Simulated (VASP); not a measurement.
# A single sheet of SnSe2: what the settings do to the work function, part 3 of 4

Aim: find which settings matter for a slab model of a single sheet of SnSe2, and what they cost.

VASP 6.6.1, plane waves and PAW; the level of theory is named at each step.

So far. Step 9 (Another vacuum, vacuum width 24): Against the base run its depth below the vacuum changes by +0.00 eV and the energy by -0.1 meV an atom.

## (11) A lower cutoff, ENCUT 210

Level of this step: LDA; plane waves and PAW (Se, Sn) (VASP).

A lower cutoff is cheaper, and the test is whether a potential difference survives it better than the total energy.

INCAR reads:

```
SYSTEM = SnSe2
PREC = Normal
ENCUT = 210
EDIFF = 1E-06
NELM = 120
ISMEAR = 0
SIGMA = 0.05
LREAL = .FALSE.
ALGO = Normal
GGA = CA
NBANDS = 14
LORBIT = 11
LWAVE = .FALSE.
LCHARG = .FALSE.
KPAR = 4
LASPH = .TRUE.
IDIPOL = 3
LDIPOL = .TRUE.
DIPOL = 0.5 0.5 0.5
LVHAR = .TRUE.
LVACPOTAV = .TRUE.
```

POSCAR reads:

```
SnSe2
1.0
    3.8110000000      0.0000000000      0.0000000000
   -1.9055000000      3.3004228140      0.0000000000
    0.0000000000      0.0000000000     18.0557280000
Se Sn
2 1
Direct
    0.3333333330      0.6666666670      0.5846193520
    0.6666666670      0.3333333330      0.4153806480
    0.0000000000      0.0000000000      0.5000000000
```

KPOINTS reads:

```
Automatic mesh
0
Gamma
9 9 1
0 0 0
```

Potentials, in the order of the species: Se and Sn (PBE family, release 64).

Launch:

```sh
$ mpirun -np 4 vasp_std
```

The program printed:

```text
[... set-up lines as in an earlier step ...]
 entering main loop
       N       E                     dE             d eps       ncg     rms          rms(c)
DAV:   1     0.749495292299E+02    0.74950E+02   -0.33406E+03   352   0.404E+02
DAV:   2    -0.602268306299E+01   -0.80972E+02   -0.76232E+02   520   0.118E+02
DAV:   3    -0.138896178016E+02   -0.78669E+01   -0.77655E+01   456   0.428E+01
DAV:   4    -0.140504949139E+02   -0.16088E+00   -0.16071E+00   402   0.738E+00
[...]
DAV:  17    -0.136684027754E+02   -0.42633E-05   -0.17179E-07   342   0.217E-03    0.156E-03
DAV:  18    -0.136684043309E+02   -0.15555E-05   -0.13609E-07   324   0.175E-03    0.674E-04
DAV:  19    -0.136684049827E+02   -0.65175E-06   -0.28323E-08   336   0.821E-04
 [... a notice as in an earlier step ...]

   1 F= -.13668405E+02 E0= -.13668405E+02  d E =-.215540E-10
```

It took 3.6 s on 4 MPI ranks of Intel Xeon Platinum 8259CL at 2.50GHz (Skylake/Cascade Lake), shared host; peak memory 0.46 GiB; 11 s of CPU time.

OUTCAR, selected parts (step 11):

```text
  Total       -0.1954937     -0.1954937      1.0925415     -0.0000000      0.0000000     -0.0000000
  in kB       -1.3791764     -1.3791764      7.7077031     -0.0000000      0.0000000     -0.0000000
  external PRESSURE =       1.6497834 kB  Pullay stress =       0.0000000 kB

 POSITION                                       TOTAL-FORCE (eV/Angst)
 -----------------------------------------------------------------------------------
     -0.00000      2.20028     10.55573         0.000000      0.000000      0.452936
      1.90550      1.10014      7.50000        -0.000000      0.000000     -0.452936
      0.00000      0.00000      9.02786         0.000000      0.000000      0.000000
 -----------------------------------------------------------------------------------
    total drift:                               -0.000000      0.000000     -0.000000

  FREE ENERGIE OF THE ION-ELECTRON SYSTEM (eV)
  ---------------------------------------------------
  free  energy   TOTEN  =       -13.6684049827 eV

  energy  without entropy=      -13.6684049826  energy(sigma->0) =      -13.66840498

[... 1 part as in an earlier step ...]

[... 2 further parts left out ...]
[key lines of the parts left out:]
E-fermi :  -3.0026
```

This step gave:

```
electronic cycles                                 : 19
Fermi energy                                      : -3.003 eV
vacuum levels                                     : 3.107, 3.107 eV
ionisation potentials of the upper and lower face : 6.324, 6.324 eV
electron affinities of the upper and lower face   : 5.400, 5.400 eV
highest filled level below the vacuum             : 6.324 eV
gap on the k-mesh                                 : 0.9238 eV
```

Against the base run its depth below the vacuum changes by -0.00 eV and the energy by +1.4 meV an atom.

## (12) A lower cutoff, ENCUT 280

Edit INCAR of step 11 so:

```diff
@@ -2,3 +2,3 @@
 PREC = Normal
-ENCUT = 210
+ENCUT = 280
 EDIFF = 1E-06
```

POSCAR is that of step 11.

KPOINTS is that of step 11.

Launch:

```sh
$ mpirun -np 4 vasp_std
```

The program printed:

```text
[... set-up lines as in an earlier step ...]
 entering main loop
       N       E                     dE             d eps       ncg     rms          rms(c)
DAV:   1     0.820864027408E+02    0.82086E+02   -0.37708E+03   336   0.504E+02
DAV:   2    -0.483883758278E+01   -0.86925E+02   -0.80125E+02   516   0.126E+02
DAV:   3    -0.138643203159E+02   -0.90255E+01   -0.88803E+01   444   0.475E+01
DAV:   4    -0.140529515378E+02   -0.18863E+00   -0.18825E+00   416   0.823E+00
[...]
DAV:  18    -0.136699634086E+02   -0.24957E-05   -0.14679E-07   324   0.181E-03    0.553E-04
DAV:  19    -0.136699644698E+02   -0.10613E-05   -0.36047E-08   330   0.850E-04    0.153E-04
DAV:  20    -0.136699648705E+02   -0.40070E-06   -0.14997E-08   288   0.428E-04
 [... a notice as in an earlier step ...]

   1 F= -.13669965E+02 E0= -.13669965E+02  d E =-.962067E-17
```

The job ended after 4.8 s (4 MPI ranks; peak memory 0.53 GiB; 15 s of CPU time).

Parts of OUTCAR (step 12):

```text
  Total        0.0465701      0.0465701      1.3515326      0.0000000      0.0000000     -0.0000000
  in kB        0.3285448      0.3285448      9.5348435      0.0000000      0.0000000     -0.0000000
  external PRESSURE =       3.3973111 kB  Pullay stress =       0.0000000 kB

 POSITION                                       TOTAL-FORCE (eV/Angst)
 -----------------------------------------------------------------------------------
     -0.00000      2.20028     10.55573         0.000000     -0.000000      0.445975
      1.90550      1.10014      7.50000        -0.000000      0.000000     -0.445975
      0.00000      0.00000      9.02786         0.000000      0.000000      0.000000
 -----------------------------------------------------------------------------------
    total drift:                                0.000000      0.000000     -0.000000

  FREE ENERGIE OF THE ION-ELECTRON SYSTEM (eV)
  ---------------------------------------------------
  free  energy   TOTEN  =       -13.6699648705 eV

  energy  without entropy=      -13.6699648705  energy(sigma->0) =      -13.66996487

[... 1 part as in an earlier step ...]

[... 2 further parts left out ...]
[key lines of the parts left out:]
E-fermi :  -2.9321
```

Numbers from this step:

```
electronic cycles                                 : 20
Fermi energy                                      : -2.932 eV
vacuum levels                                     : 3.109, 3.109 eV
ionisation potentials of the upper and lower face : 6.328, 6.328 eV
electron affinities of the upper and lower face   : 5.405, 5.405 eV
highest filled level below the vacuum             : 6.328 eV
gap on the k-mesh                                 : 0.9237 eV
```

Against the base run its depth below the vacuum changes by +0.00 eV and the energy by +0.9 meV an atom.

## (13) Another smearing width, SIGMA 0.02

The width trades sharpness at the Fermi level against the mesh needed.

Edit INCAR of step 12 so:

```diff
@@ -2,3 +2,3 @@
 PREC = Normal
-ENCUT = 280
+ENCUT = 350
 EDIFF = 1E-06
@@ -6,3 +6,3 @@
 ISMEAR = 0
-SIGMA = 0.05
+SIGMA = 0.02
 LREAL = .FALSE.
```

POSCAR is that of step 12.

KPOINTS is that of step 12.

Launch:

```sh
$ mpirun -np 4 vasp_std
```

The program printed:

```text
[... set-up lines as in an earlier step ...]
 entering main loop
       N       E                     dE             d eps       ncg     rms          rms(c)
DAV:   1     0.939251049911E+02    0.93925E+02   -0.40858E+03   336   0.597E+02
DAV:   2    -0.397735949258E+01   -0.97902E+02   -0.91667E+02   564   0.128E+02
DAV:   3    -0.138496558745E+02   -0.98723E+01   -0.97284E+01   438   0.507E+01
DAV:   4    -0.140551527812E+02   -0.20550E+00   -0.20517E+00   414   0.875E+00
DAV:   5    -0.140587158256E+02   -0.35630E-02   -0.35628E-02   428   0.113E+00    0.506E+00
[... 2 cycles as in an earlier step ...]
DAV:   8    -0.136725032741E+02    0.53376E-02   -0.13131E-02   432   0.732E-01    0.233E-01
DAV:   9    -0.136724076836E+02    0.95590E-04   -0.17452E-03   432   0.246E-01    0.540E-02
DAV:  10    -0.136724613369E+02   -0.53653E-04   -0.75219E-05   438   0.593E-02    0.258E-02
DAV:  11    -0.136725717581E+02   -0.11042E-03   -0.45326E-05   390   0.356E-02    0.745E-03
DAV:  12    -0.136726149226E+02   -0.43165E-04   -0.40118E-06   420   0.101E-02    0.703E-03
[... 1 cycle as in an earlier step ...]
DAV:  14    -0.136727240635E+02   -0.26834E-04   -0.41893E-06   408   0.726E-03    0.339E-03
DAV:  15    -0.136727309778E+02   -0.69143E-05   -0.35827E-07   372   0.228E-03    0.219E-03
[... 1 cycle as in an earlier step ...]
DAV:  17    -0.136727499285E+02   -0.53216E-05   -0.29963E-07   352   0.233E-03    0.153E-03
DAV:  18    -0.136727525985E+02   -0.26700E-05   -0.15174E-07   312   0.188E-03    0.597E-04
DAV:  19    -0.136727538363E+02   -0.12378E-05   -0.39688E-08   306   0.886E-04    0.128E-04
DAV:  20    -0.136727543529E+02   -0.51660E-06   -0.18098E-08   306   0.449E-04
 [... a notice as in an earlier step ...]

   1 F= -.13672754E+02 E0= -.13672754E+02  d E =-.428081E-20
```

It took 6.2 s on 4 MPI ranks; peak memory 0.59 GiB.

OUTCAR, selected parts (step 13):

```text
  Total        0.0373818      0.0373818      1.3436466      0.0000000      0.0000000     -0.0000000
  in kB        0.2637227      0.2637227      9.4792090      0.0000000      0.0000000     -0.0000000
  external PRESSURE =       3.3355515 kB  Pullay stress =       0.0000000 kB

 POSITION                                       TOTAL-FORCE (eV/Angst)
 -----------------------------------------------------------------------------------
     -0.00000      2.20028     10.55573        -0.000000     -0.000000      0.446309
      1.90550      1.10014      7.50000         0.000000      0.000000     -0.446309
      0.00000      0.00000      9.02786        -0.000000      0.000000      0.000000
 -----------------------------------------------------------------------------------
    total drift:                               -0.000000     -0.000000     -0.000000

  FREE ENERGIE OF THE ION-ELECTRON SYSTEM (eV)
  ---------------------------------------------------
  free  energy   TOTEN  =       -13.6727543529 eV

  energy  without entropy=      -13.6727543529  energy(sigma->0) =      -13.67275435

[... 2 parts as in an earlier step ...]

[... 1 further part left out ...]
[key lines of the parts left out:]
E-fermi :  -3.0929
```

This step gave:

```
Fermi energy      : -3.093 eV
gap on the k-mesh : 0.9236 eV
```

Against the base run its depth below the vacuum changes by -0.00 eV and the energy by +0.0 meV an atom.

## (14) Another smearing width, SIGMA 0.4

Edit INCAR of step 13 so:

```diff
@@ -6,3 +6,3 @@
 ISMEAR = 0
-SIGMA = 0.02
+SIGMA = 0.4
 LREAL = .FALSE.
```

POSCAR is that of step 13.

KPOINTS is that of step 13.

Launch:

```sh
$ mpirun -np 4 vasp_std
```

The program printed:

```text
[... set-up lines as in an earlier step ...]
 entering main loop
       N       E                     dE             d eps       ncg     rms          rms(c)
DAV:   1     0.938305131670E+02    0.93831E+02   -0.40858E+03   336   0.597E+02
DAV:   2    -0.399486003032E+01   -0.97825E+02   -0.91531E+02   564   0.128E+02
DAV:   3    -0.138501297144E+02   -0.98553E+01   -0.97048E+01   438   0.507E+01
DAV:   4    -0.140555942772E+02   -0.20546E+00   -0.20514E+00   414   0.875E+00
[...]
DAV:  18    -0.136753749112E+02   -0.27045E-05   -0.14952E-07   318   0.186E-03    0.608E-04
DAV:  19    -0.136753760536E+02   -0.11424E-05   -0.37233E-08   312   0.871E-04    0.131E-04
DAV:  20    -0.136753765913E+02   -0.53768E-06   -0.19216E-08   288   0.457E-04
 [... a notice as in an earlier step ...]

   1 F= -.13675377E+02 E0= -.13668307E+02  d E =-.141388E-01
```

Wall time 6.4 s (4 MPI ranks); peak memory 0.6 GiB; 21 s of CPU time.

Parts of OUTCAR (step 14):

```text
  Total        0.0413651      0.0413651      1.3855307     -0.0000000      0.0000000      0.0000000
  in kB        0.2918238      0.2918238      9.7746945     -0.0000000      0.0000000      0.0000000
  external PRESSURE =       3.4527807 kB  Pullay stress =       0.0000000 kB

 POSITION                                       TOTAL-FORCE (eV/Angst)
 -----------------------------------------------------------------------------------
     -0.00000      2.20028     10.55573        -0.000000      0.000000      0.460012
      1.90550      1.10014      7.50000         0.000000     -0.000000     -0.460012
      0.00000      0.00000      9.02786        -0.000000      0.000000      0.000000
 -----------------------------------------------------------------------------------
    total drift:                                0.000000     -0.000000     -0.000000

  FREE ENERGIE OF THE ION-ELECTRON SYSTEM (eV)
  ---------------------------------------------------
  free  energy   TOTEN  =       -13.6753765913 eV

  energy  without entropy=      -13.6612378153  energy(sigma->0) =      -13.66830720

[... 2 parts as in an earlier step ...]

[... 1 further part left out ...]
[key lines of the parts left out:]
E-fermi :  -2.7049
```

This step gave:

```
free energy (TOTEN)                               : -13.68 eV
energy at zero smearing                           : -13.67 eV
Fermi energy                                      : -2.705 eV
vacuum levels                                     : 3.11, 3.11 eV
ionisation potentials of the upper and lower face : 6.333, 6.333 eV
electron affinities of the upper and lower face   : 5.407, 5.407 eV
highest filled level below the vacuum             : 6.333 eV
gap on the k-mesh                                 : 0.9263 eV
least direct gap on the k-mesh                    : 1.212 eV
```

Against the base run its depth below the vacuum changes by +0.01 eV and the energy by +1.5 meV an atom.

## (15) Another level, functional PBE, disp none

This step: PBE; plane waves and PAW (Se, Sn) (VASP 6.6.1).

Beside the numerical settings stands the choice of exchange and correlation.

Edit INCAR of step 14 so:

```diff
@@ -6,6 +6,6 @@
 ISMEAR = 0
-SIGMA = 0.4
+SIGMA = 0.05
 LREAL = .FALSE.
 ALGO = Normal
-GGA = CA
+GGA = PE
 NBANDS = 14
```

POSCAR is that of step 14.

KPOINTS is that of step 14.

Launch:

```sh
$ mpirun -np 4 vasp_std
```

The program printed:

```text
[banner, memory and clock lines left out]
running    4 mpi-ranks, on    1 nodes
 distrk:  each k-point on    1 cores,    4 groups
 distr:  one band on    1 cores,    1 groups

 POSCAR found type information on POSCAR SeSn
 POSCAR found :  2 types and       3 ions
 LDA part: xc-table for (Slater+PW92), standard interpolation
 POSCAR, INCAR and KPOINTS ok, starting setup
 FFT: planning ... GRIDC
 FFT: planning ... GRID_SOFT
 FFT: planning ... GRID
 WAVECAR not read
 entering main loop
       N       E                     dE             d eps       ncg     rms          rms(c)
DAV:   1     0.949428607970E+02    0.94943E+02   -0.40758E+03   336   0.597E+02
DAV:   2    -0.211948933762E+01   -0.97062E+02   -0.90472E+02   564   0.127E+02
DAV:   3    -0.119464004735E+02   -0.98269E+01   -0.96956E+01   444   0.503E+01
DAV:   4    -0.121443766615E+02   -0.19798E+00   -0.19766E+00   432   0.860E+00
DAV:   5    -0.121477164440E+02   -0.33398E-02   -0.33396E-02   440   0.109E+00    0.524E+00
DAV:   6    -0.118640752731E+02    0.28364E+00   -0.29434E-01   408   0.298E+00    0.329E+00
DAV:   7    -0.118116775616E+02    0.52398E-01   -0.22122E-01   378   0.235E+00    0.620E-01
DAV:   8    -0.118061640755E+02    0.55135E-02   -0.15286E-02   438   0.792E-01    0.246E-01
DAV:   9    -0.118063842015E+02   -0.22013E-03   -0.23575E-03   432   0.289E-01    0.799E-02
DAV:  10    -0.118063596426E+02    0.24559E-04   -0.79336E-05   462   0.609E-02    0.248E-02
DAV:  11    -0.118064058383E+02   -0.46196E-04   -0.68513E-05   426   0.479E-02    0.826E-03
DAV:  12    -0.118064241702E+02   -0.18332E-04   -0.22829E-06   438   0.905E-03    0.850E-03
DAV:  13    -0.118064747439E+02   -0.50574E-04   -0.15297E-05   378   0.155E-02    0.537E-03
DAV:  14    -0.118064872154E+02   -0.12471E-04   -0.11577E-06   354   0.468E-03    0.359E-03
DAV:  15    -0.118065082244E+02   -0.21009E-04   -0.32827E-06   420   0.646E-03    0.318E-03
DAV:  16    -0.118065094619E+02   -0.12375E-05   -0.77321E-08   330   0.151E-03    0.144E-03
DAV:  17    -0.118065250696E+02   -0.15608E-04   -0.49431E-07   324   0.309E-03    0.195E-03
DAV:  18    -0.118065271444E+02   -0.20748E-05   -0.49383E-08   360   0.120E-03    0.128E-03
DAV:  19    -0.118065295567E+02   -0.24123E-05   -0.10186E-07   324   0.154E-03    0.593E-04
DAV:  20    -0.118065299711E+02   -0.41445E-06   -0.20261E-08   336   0.706E-04
 [... a notice as in an earlier step ...]

   1 F= -.11806530E+02 E0= -.11806530E+02  d E =-.447334E-15
```

It took 8.4 s on 4 MPI ranks; peak memory 0.66 GiB; 29 s of CPU time.

Parts of OUTCAR (step 15):

```text
   NELECT =      16.0000    total number of electrons

 E-fermi :  -2.7258

 k-point     1 :       0.0000    0.0000    0.0000
  band No.  band energies     occupation
    ...
      4      -3.9348      2.00000
      5      -3.5401      2.00000
      6      -3.5401      2.00000
      7      -3.1115      2.00000
      8      -3.1115      2.00000
      9      -1.2194      0.00000
     10       0.1072      0.00000
     11       1.7078      0.00000
     12       1.7078      0.00000
     13       2.6445      0.00000
    ...

  Total        2.0719628      2.0719628      2.6507554     -0.0000000      0.0000000      0.0000000
  in kB       14.6173623     14.6173623     18.7006498     -0.0000000      0.0000000      0.0000000
  external PRESSURE =      15.9784582 kB  Pullay stress =       0.0000000 kB

 POSITION                                       TOTAL-FORCE (eV/Angst)
 -----------------------------------------------------------------------------------
     -0.00000      2.20028     10.55573         0.000000      0.000000      0.870858
      1.90550      1.10014      7.50000        -0.000000      0.000000     -0.870858
      0.00000      0.00000      9.02786         0.000000      0.000000      0.000000
 -----------------------------------------------------------------------------------
    total drift:                                0.000000     -0.000000     -0.000000

  FREE ENERGIE OF THE ION-ELECTRON SYSTEM (eV)
  ---------------------------------------------------
  free  energy   TOTEN  =       -11.8065299711 eV

  energy  without entropy=      -11.8065299711  energy(sigma->0) =      -11.80652997

 vacuum level on the upper side and lower side of the slab         3.116         3.116

[... 9 parts as in an earlier step ...]

[... 9 further parts left out ...]
```

This step gave:

```yaml
free_energy_toten: -11.81 eV
fermi_energy: -2.726 eV
vacuum_levels: 3.116, 3.116 eV
ionisation_potentials_of_the_upper_and_lower_face: 6.112, 6.112 eV
electron_affinities_of_the_upper_and_lower_face: 5.074, 5.074 eV
highest_filled_level_below_the_vacuum: 6.112 eV
gap_on_the_k_mesh: 1.038 eV
least_direct_gap_on_the_k_mesh: 1.318 eV
```

Force by atom:

| atom | x (eV/Å) | y (eV/Å) | z (eV/Å) | size |
| --- | --- | --- | --- | --- |
| Se1 | 0.000 | 0.000 | 0.871 | 0.871 |
| Se2 | 0.000 | 0.000 | -0.871 | 0.871 |
| Sn3 | 0.000 | 0.000 | 0.000 | 0.000 |

Against the base run its depth below the vacuum changes by -0.22 eV.

(Part 3 of 4 ends here.)

[Lines on the potential files, build, host, timing and source positions are cut from VASP's logs without a mark.]

[Logs are printed without paths, hosts, clocks, repeated set-up lines and the standing remarks that a program may print on its own settings, such as how far it seeks lower states.]

[Hosts, paths, dates, database ids (printed as entryN), source tags and the programs' standing remarks are cut or masked in the printed files.]

[Runs that stopped without an error message from VASP are left out.]

[In band tables of VASP the shares of atoms and orbitals are scaled to a sum of 1 inside the atoms' spheres.]
